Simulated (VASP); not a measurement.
# CSO (R3m) in VASP: a series of runs

Aim: see how the results for CSO move with the level of theory and the settings. Levels: PBEsol, LDA. Tasks: relaxation of cell and atoms.

All numbers are computed with VASP 6.6.1; they aren't measurements. Logs are shortened: lines on timing, memory, paths and dates and some standing lists are left out, and cuts for length are marked.

### Step 1. Starting point

It takes space group R3m (No. 160, trigonal). Conventional cell: a = 6.588 Å, b = 6.588 Å, c = 6.071 Å, α = 90.00°, β = 90.00°, γ = 120.00°. Around C (site symmetry 3m) lie 1 O at 1.18 Å. S (site symmetry 3m) is surrounded by 1 C at 1.56 Å. O (site symmetry 3m) is surrounded by 1 C at 1.18 Å.

The cell comes from a database or a generator and needn't be the stable form of this composition.

### Step 2. Relaxation of cell and atoms, PBEsol, target pressure 2.7 GPa, at which the enthalpy is minimised

INCAR

```
PREC = Accurate
ENCUT = 600
EDIFF = 1E-6
ISMEAR = 0
SIGMA = 0.03
LREAL = False
LASPH = True
NELM = 80
ALGO = Normal
ISIF = 3
LWAVE = False
LCHARG = False
GGA = PS
IBRION = 2
NSW = 90
EDIFFG = -0.01
PSTRESS = 27.0
KPAR = 2
```

KPOINTS

```
regular mesh
0
Gamma
  7 7 7
```

POSCAR

```
CSO
1.0
    3.2939890256      1.9017854507      2.0235195782
   -3.2939890256      1.9017854507      2.0235195782
    0.0000000000     -3.8035709013      2.0235195782
C S O
1 1 1
Direct
    0.7977030000      0.7977030000      0.7977030000
    0.5410040000      0.5410040000      0.5410040000
    0.9914930000      0.9914930000      0.9914930000
```

Potentials or basis: VASP PAW PBE potentials, release 64 (C, S, O).

Command:

```bash
cat potpaw_PBE.64/C/POTCAR potpaw_PBE.64/S/POTCAR potpaw_PBE.64/O/POTCAR > POTCAR
mpirun -np 2 vasp_std > vasp.out
```

OUTCAR:

```text
PREC = Accurate
   ENCUT = 600
   EDIFF = 1E-6
   ISMEAR = 0
   LREAL = False
   LASPH = True
   NELM = 80
   ISIF = 3
   GGA = PS
   IBRION = 2
   NSW = 90
   EDIFFG = -0.01
   PSTRESS = 27.0

 ion  position               nearest neighbor table
   1  0.798  0.798  0.798-   3 1.18   2 1.56
   2  0.541  0.541  0.541-   1 1.56
   3  0.991  0.991  0.991-   1 1.18

  LATTYP: Found a trigonal (rhomboedric) cell.
 ALAT       =     4.3083387848
 COS(alpha) =    -0.1691079086

  Lattice vectors:

 A1 = (   3.2939890256,   1.9017854507,   2.0235195782)
 A2 = (  -3.2939890256,   1.9017854507,   2.0235195782)
 A3 = (   0.0000000000,  -3.8035709013,   2.0235195782)

Analysis of symmetry for initial positions (statically):
=====================================================================
 Subroutine PRICEL returns:
 Original cell was already a primitive cell.

 Routine SETGRP: Setting up the symmetry group for a
 trigonal (rhombohedral) supercell.

 Subroutine GETGRP returns: Found  6 space group operations
 (whereof  6 operations were pure point group operations)
 out of a pool of 12 trial point group operations.

The static configuration has the point symmetry C_3v.

Analysis of symmetry for dynamics (positions and initial velocities):
=====================================================================
 Subroutine PRICEL returns:
 Original cell was already a primitive cell.

 Routine SETGRP: Setting up the symmetry group for a
 trigonal (rhombohedral) supercell.

 Subroutine GETGRP returns: Found  6 space group operations
 (whereof  6 operations were pure point group operations)
 out of a pool of 12 trial point group operations.

The dynamic configuration has the point symmetry C_3v.

 Subroutine INISYM returns: Found  6 space group operations
 (whereof  6 operations are pure point group operations),
 and found     1 'primitive' translations

----------------------------------------------------------------------------------------

                                     Primitive cell

  volume of cell :      76.0575

  direct lattice vectors                    reciprocal lattice vectors
     3.293989026  1.901785451  2.023519578     0.151791641  0.087636945  0.164729483
    -3.293989026  1.901785451  2.023519578    -0.151791641  0.087636945  0.164729483
     0.000000000 -3.803570901  2.023519578     0.000000000 -0.175273890  0.164729483

  length of vectors
     4.308338785  4.308338785  4.308338785     0.240534278  0.240534278  0.240534278

  position of ions in fractional coordinates (direct lattice)
     0.797703000  0.797703000  0.797703000
     0.541004000  0.541004000  0.541004000
     0.991493000  0.991493000  0.991493000

  ion indices of the primitive-cell ions
   primitive index   ion index
                 1           1
                 2           2
                 3           3

----------------------------------------------------------------------------------------

 KPOINTS: regular mesh

Automatic generation of k-mesh.
 Grid dimensions read from file:
 generate k-points for:    7    7    7

 Generating k-lattice:

  Cartesian coordinates                     Fractional coordinates (reciprocal lattice)
     0.021684520  0.012519564  0.023532783     0.142857143 -0.000000000 -0.000000000
    -0.021684520  0.012519564  0.023532783    -0.000000000  0.142857143 -0.000000000
     0.000000000 -0.025039127  0.023532783    -0.000000000 -0.000000000  0.142857143

  Length of vectors
     0.034362040  0.034362040  0.034362040

  Shift w.r.t. Gamma in fractional coordinates (k-lattice)
     0.000000000  0.000000000  0.000000000

 Subroutine IBZKPT returns following result:
 ===========================================

 Found     44 irreducible k-points:

 Following reciprocal coordinates:
            Coordinates               Weight
  0.000000  0.000000  0.000000      1.000000
  0.142857  0.000000  0.000000      6.000000
  0.285714 -0.000000 -0.000000      6.000000
  0.428571  0.000000  0.000000      6.000000
  0.142857  0.142857  0.000000      6.000000
  0.285714  0.142857  0.000000     12.000000
[... 16 lines left out ...]
  0.285714  0.285714  0.142857      6.000000
  0.428571  0.285714  0.142857     12.000000
 [... further k-points ...]
   k-points           NKPTS =     44   k-points in BZ     NKDIM =     44   number of bands    NBANDS=     12
   number of dos      NEDOS =    301   number of ions     NIONS =      3
   total plane-waves  NPLWV =  46656
   dimension x,y,z NGX =    36 NGY =   36 NGZ =   36
   dimension x,y,z NGXF=    72 NGYF=   72 NGZF=   72
   ions per type =               1   1   1
   NGX,Y,Z   is equivalent  to a cutoff of  13.89, 13.89, 13.89 a.u.
   NGXF,Y,Z  is equivalent  to a cutoff of  27.78, 27.78, 27.78 a.u.
 SYSTEM =  unknown system
   PREC   = accura    normal or accurate (medium, high low for compatibility)
   ISTART =      0    job   : 0-new  1-cont  2-samecut
   ICHARG =      2    charge: 1-file 2-atom 10-const
   ISPIN  =      1    spin polarized calculation?
   LNONCOLLINEAR =      F non collinear calculations
   LSORBIT =      F    spin-orbit coupling
   LASPH  =      T    aspherical Exc in radial PAW
   ENCUT  =  600.0 eV  44.10 Ry    6.64 a.u.   8.60  8.60  8.60*2*pi/ulx,y,z
   NELM   =     80;   NELMIN=  2; NELMDL= -5     # of ELM steps
   EDIFF  = 0.1E-05   stopping-criterion for ELM
   LREAL  =      F    real-space projection
   EDIFFG = -.1E-01   stopping-criterion for IOM
   NSW    =     90    number of steps for IOM
   IBRION =      2    ionic relax: 0-MD 1-quasi-New 2-CG
   NFREE  =      1    steps in history (QN), initial steepest desc. (CG)
   ISIF   =      3    stress and relaxation
   ISYM   =      2    0-nonsym 1-usesym 2-fastsym
   POTIM  = 0.5000    time-step for ionic-motion
   TEBEG  =    0.0;   TEEND  =   0.0 temperature during run
   PSTRESS=   27.0 pullay stress
   NELECT =      16.0000    total number of electrons
   NUPDOWN=      -1.0000    fix difference up-down
   EMIN   =  10.00;   EMAX   =-10.00  energy-range for DOS
   EFERMI =   0.00;   METHOD = LEGACY
   ISMEAR =     0;   SIGMA  =   0.03  broadening in eV -4-tet -1-fermi 0-gaus
   EFERMI_NEDOS =   21; number of points for ismear=-14 and -15
   IALGO  =     38    algorithm
   IMIX   =      4    mixing-type and parameters
     AMIX     =   0.40;   BMIX     =  1.00
     AMIX_MAG =   1.60;   BMIX_MAG =  1.00
  volume/ion in A,a.u.               =      25.35       171.09
  Fermi-wavevector in a.u.,A,eV,Ry     =   0.973645  1.839923 12.898118  0.947985
  Thomas-Fermi vector in A             =   2.104041
   LORBIT       =      0    0 simple, 1 ext, 2 COOP (PROOUT), +10 PAW based schemes
   GGA     = PS    functional components
   LHFCALC =     F    Hartree Fock is set to
   AEXX    =    0.0000 exact exchange contribution
   IVDW    =     0    specifies the selected vdW correction
   LEPSILON=     F    determine dielectric tensor
   LRPA    =     F    only Hartree local field effects (RPA)
 conjugate gradient relaxation of ions
 non-spin polarized calculation
 Gauss-broadening in eV      SIGMA  =   0.03
  energy-cutoff  :      600.00
  volume of cell :       76.06
 maximum number of plane-waves:      2588
   NGX = 17   NGY = 17   NGZ = 17

--------------------------------------- Ionic step        1  -------------------------------------------

 number of electron      15.9999999 magnetization

 Free energy of the ion-electron system (eV)
  ---------------------------------------------------
  ext. energy  EPLUGINS =         0.00000000
  ---------------------------------------------------
  free energy    TOTEN  =       -20.59620051 eV

  energy without entropy =      -20.59620051  energy(sigma->0) =      -20.59620051

------------------------ aborting loop because EDIFF is reached ----------------------------------------

  FORCE on cell =-STRESS in cart. coord.  units (eV):
  Direction    XX          YY          ZZ          XY          YZ          ZX
  --------------------------------------------------------------------------------------
  -------------------------------------------------------------------------------------
  Total       -0.0762554     -0.0762554     -0.5765004      0.0000000     -0.0000000      0.0000000
  in kB       -1.6063452     -1.6063452    -12.1441700      0.0000000     -0.0000000      0.0000000
  external PRESSURE =     -32.1189535 kB  Pullay stress =      27.0000000 kB
[... 100 lines left out ...]
  energy  without entropy=      -20.5869429371  energy(sigma->0) =      -20.58694294

  enthalpy is  TOTEN    =       -19.3328793019 eV   P V=        1.2540636353

 E-fermi :  -0.6697     XC(G=0):  -8.3398

 val. band max:       -0.8043974075   @ k =   0.4286   0.0000   0.0000
 cond. band min:       3.7875830107   @ k =   0.0000   0.0000   0.0000
 fundamental gap:      4.5919804182
 Fermi energy:        -0.6697171285

 k-point     1 :       0.0000    0.0000    0.0000
  band No.  band energies     occupation
      1     -21.8084      2.00000
      2     -14.5927      2.00000
      3      -7.4263      2.00000
      4      -4.7058      2.00000
      5      -4.7058      2.00000
      6      -4.5906      2.00000
      7      -1.1288      2.00000
      8      -1.1288      2.00000
      9       3.7876      0.00000
     10       3.7876      0.00000
     11       5.3025      0.00000
     12       8.5907      0.00000
[... 333 lines left out ...]
      1     -21.7524      2.00000
      2     -14.4606      2.00000
      3      -7.3089      2.00000
      4      -5.6806      2.00000
      5      -5.1134      2.00000
      6      -4.8893      2.00000
      7      -1.0419      2.00000
      8      -0.9649      2.00000
      9       3.9702      0.00000
     10       4.4262      0.00000
     11       6.9155      0.00000
     12       8.8499      0.00000

 [... further k-points ...]

[... ionic steps 4 to 31 ...]

--------------------------------------- Ionic step       32  -------------------------------------------

 number of electron      15.9999999 magnetization

------------------------ aborting loop because EDIFF is reached ----------------------------------------
[... 73 lines left out ...]
--------------------------------------- Ionic step       34  -------------------------------------------

 number of electron      15.9999999 magnetization

 Free energy of the ion-electron system (eV)
  ---------------------------------------------------
  ext. energy  EPLUGINS =         0.00000000
  ---------------------------------------------------
  free energy    TOTEN  =       -20.50773110 eV

  energy without entropy =      -20.50773110  energy(sigma->0) =      -20.50773110

 E-fermi :   0.1487     XC(G=0):  -8.8018

 val. band max:        0.0142236585   @ k =   0.4286   0.0000   0.0000
 cond. band min:       4.1994207296   @ k =   0.0000   0.0000   0.0000
 fundamental gap:      4.1851970711
 Fermi energy:         0.1487154111

 k-point     1 :       0.0000    0.0000    0.0000
  band No.  band energies     occupation
      1     -21.5375      2.00000
      2     -13.7788      2.00000
      3      -7.0304      2.00000
      4      -4.2063      2.00000
      5      -4.2063      2.00000
      6      -3.8692      2.00000
      7      -0.3736      2.00000
      8      -0.3736      2.00000
      9       4.1994      0.00000
     10       4.1994      0.00000
     11       6.0569      0.00000
     12       9.2210      0.00000
[... 379 lines left out ...]
  energy  without entropy=      -20.5077311014  energy(sigma->0) =      -20.50773110

  enthalpy is  TOTEN    =       -19.6581007797 eV   P V=        0.8496303218

 reached required accuracy - stopping structural energy minimisation
```

It took 2.1 min on 2 MPI ranks of Intel Xeon 6975P-C (Granite Rapids), shared host; peak memory 0.24 GiB.

What came out:

```
Free energy                                            : -20.5077 eV
Relaxed volume                                         : 16.81 Å³/atom
Relaxed cell                                           : a = 3.726 Å, b = 3.726 Å, c = 3.726 Å, α = 97.14°, β = 97.14°, γ = 97.14°
Space group after relaxing (to 0.05 Å)                 : R3m (No. 160)
Energy change on relaxing (the enthalpy is what falls) : +29.5 meV/atom
Ionic steps                                            : 34
Pressure after relaxing                                : 2.7 GPa
Largest force after relaxing                           : 0.008 eV/Å
Band gap on the k mesh                                 : 4.19 eV, indirect (least direct gap 4.32 eV)
```

Forces in eV/Å, atoms in the order of the input:
```
C    0.000  0.000  0.008
S    0.000  0.000 -0.001
O    0.000  0.000 -0.007
```

Step by step:
```csv
step,energy change (eV),largest force (eV/Å),pressure (GPa),volume (Å³)
1,0.0000,0.2211,-0.51,76.06
2,0.1826,5.7775,7.83,70.60
3,0.0093,1.3176,1.61,74.42
4,0.0090,1.0784,1.75,72.39
5,0.0433,2.6877,2.37,67.32
6,0.0714,3.6572,2.77,65.35
7,0.0696,3.6157,2.75,64.85
8,0.0648,3.4892,2.71,63.37
9,0.0594,3.2296,2.68,60.47
10,0.0704,2.7153,2.95,54.93
11,0.2429,1.6085,5.94,44.82
12,0.1179,2.2316,3.93,50.14
13,0.1339,2.1237,4.21,49.15
14,0.1034,0.8827,3.86,49.90
15,0.0889,0.4263,3.66,50.50
16,0.0856,0.1339,2.96,50.61
17,0.0846,0.0587,2.65,50.66
18,0.0847,0.0574,2.66,50.66
19,0.0847,0.0387,2.68,50.66
20,0.0847,0.0459,2.66,50.66
21,0.0848,0.0338,2.63,50.65
22,0.0850,0.0154,2.55,50.64
23,0.0855,0.0927,2.40,50.61
24,0.0851,0.0329,2.51,50.63
25,0.0852,0.0320,2.51,50.63
26,0.0854,0.0288,2.51,50.61
27,0.0857,0.0249,2.54,50.59
28,0.0865,0.0179,2.60,50.54
29,0.0881,0.0115,2.71,50.44
30,0.0887,0.0145,2.75,50.40
31,0.0886,0.0129,2.74,50.41
32,0.0884,0.0120,2.72,50.42
33,0.0885,0.0131,2.72,50.41
34,0.0885,0.0082,2.71,50.42
```

Final structure:
```
CELL_PARAMETERS angstrom
2.79375 1.61297 1.86471
-2.79375 1.61297 1.86471
0.00000 -3.22595 1.86471
ATOMIC_POSITIONS crystal
C 0.79916 0.79916 0.79916
S 0.52190 0.52190 0.52190
O 0.00914 0.00914 0.00914
```

Caveat: the cell is relaxed towards a set pressure, so the enthalpy falls and the energy may rise; the standard files for N, O and F lose accuracy on very short bonds; the volume moved by over 15 % at a fixed basis, so the end points are rough; the PAW data sets were made with another functional, which shifts forces and pressure a little; an odd mesh through Γ misses points on the zone boundary, where band edges often lie.

### Step 3. Relaxation of cell and atoms, PBEsol, target pressure 2.7 GPa, at which the enthalpy is minimised

This run uses another cell than the first one, of 16.81 Å³/atom, 0.663 times its volume.

INCAR: that of step 2 with these lines changed.

```diff
@@ -2,3 +2,3 @@
 ENCUT = 600
-EDIFF = 1E-6
+EDIFF = 1E-7
 ISMEAR = 0
@@ -15,3 +15,3 @@
 NSW = 90
-EDIFFG = -0.01
+EDIFFG = -0.005
 PSTRESS = 27.0
```

KPOINTS is that of step 2.

POSCAR

```
CSO                                     
1.0
    2.7937505026      1.6129726048      1.8647085458
   -2.7937505026      1.6129726048      1.8647085458
    0.0000000000     -3.2259452095      1.8647085458
  C               S               O             
     1     1     1
Direct
     0.7991555970126500    0.7991555970126500    0.7991555970126506
     0.5219006910495085    0.5219006910495085    0.5219006910495078
     0.0091437119378397    0.0091437119378397    0.0091437119378397
```

Potentials or basis: VASP PAW PBE potentials, release 64 (C, S, O).

Command:

```bash
cat potpaw_PBE.64/C/POTCAR potpaw_PBE.64/S/POTCAR potpaw_PBE.64/O/POTCAR > POTCAR
mpirun -np 2 vasp_std > vasp.out
```

Run time: 35 s. Hardware: 2 MPI ranks of Intel Xeon 6975P-C (Granite Rapids), shared host; peak memory 0.18 GiB.

It converged, with:

```
Free energy                                            : -20.4794 eV
Relaxed volume                                         : 16.74 Å³/atom
Relaxed cell                                           : a = 3.721 Å, b = 3.721 Å, c = 3.721 Å, α = 97.11°, β = 97.11°, γ = 97.11°
Space group after relaxing (to 0.05 Å)                 : R3m (No. 160)
Energy change on relaxing (the enthalpy is what falls) : +1.1 meV/atom
Ionic steps                                            : 13
Pressure after relaxing                                : 2.7 GPa
Band gap on the k mesh                                 : 4.17 eV, indirect (least direct gap 4.31 eV)
```

Forces in eV/Å, atoms in the order of the input:
```
C    0.000  0.000 -0.003
S    0.000  0.000  0.002
O    0.000  0.000  0.001
```

Step by step:
```csv
step,energy change (eV),largest force (eV/Å),pressure (GPa),volume (Å³)
1,0.0000,0.0128,2.66,50.42
2,0.0005,0.0430,2.55,50.39
3,0.0002,0.0090,2.62,50.41
4,0.0006,0.0134,2.64,50.38
5,0.0020,0.0402,2.70,50.30
6,0.0025,0.0500,2.73,50.27
7,0.0026,0.0462,2.73,50.26
8,0.0030,0.0354,2.73,50.24
9,0.0037,0.0149,2.74,50.19
10,0.0037,0.0168,2.74,50.20
11,0.0035,0.0194,2.74,50.20
12,0.0035,0.0149,2.74,50.21
13,0.0032,0.0027,2.70,50.22
```

Final structure:
```yaml
crystal:
  lattice:
    - [2.78919, 1.61034, 1.86366]
    - [-2.78919, 1.61034, 1.86366]
    - [0.00000, -3.22068, 1.86366]
  atoms:
    - { symbol: C, position: [0.79918, 0.79918, 0.79918] }
    - { symbol: S, position: [0.52173, 0.52173, 0.52173] }
    - { symbol: O, position: [0.00929, 0.00929, 0.00929] }
```

Levels at points of the mesh, in eV from the valence-band top:
```
           k point  band 5  band 6  band 7  band 8  band 9  band 10  band 11  band 12
(0.00, 0.00, 0.00)   -4.22   -3.88   -0.39   -0.39    4.17     4.17     6.05     9.21
```

Caveat: the cell is relaxed towards a set pressure, so the enthalpy falls and the energy may rise; the standard files for N, O and F lose accuracy on very short bonds; the PAW data sets were made with another functional, which shifts forces and pressure a little; an odd mesh through Γ misses points on the zone boundary, where band edges often lie.

(Continued in part 2 of 2.)
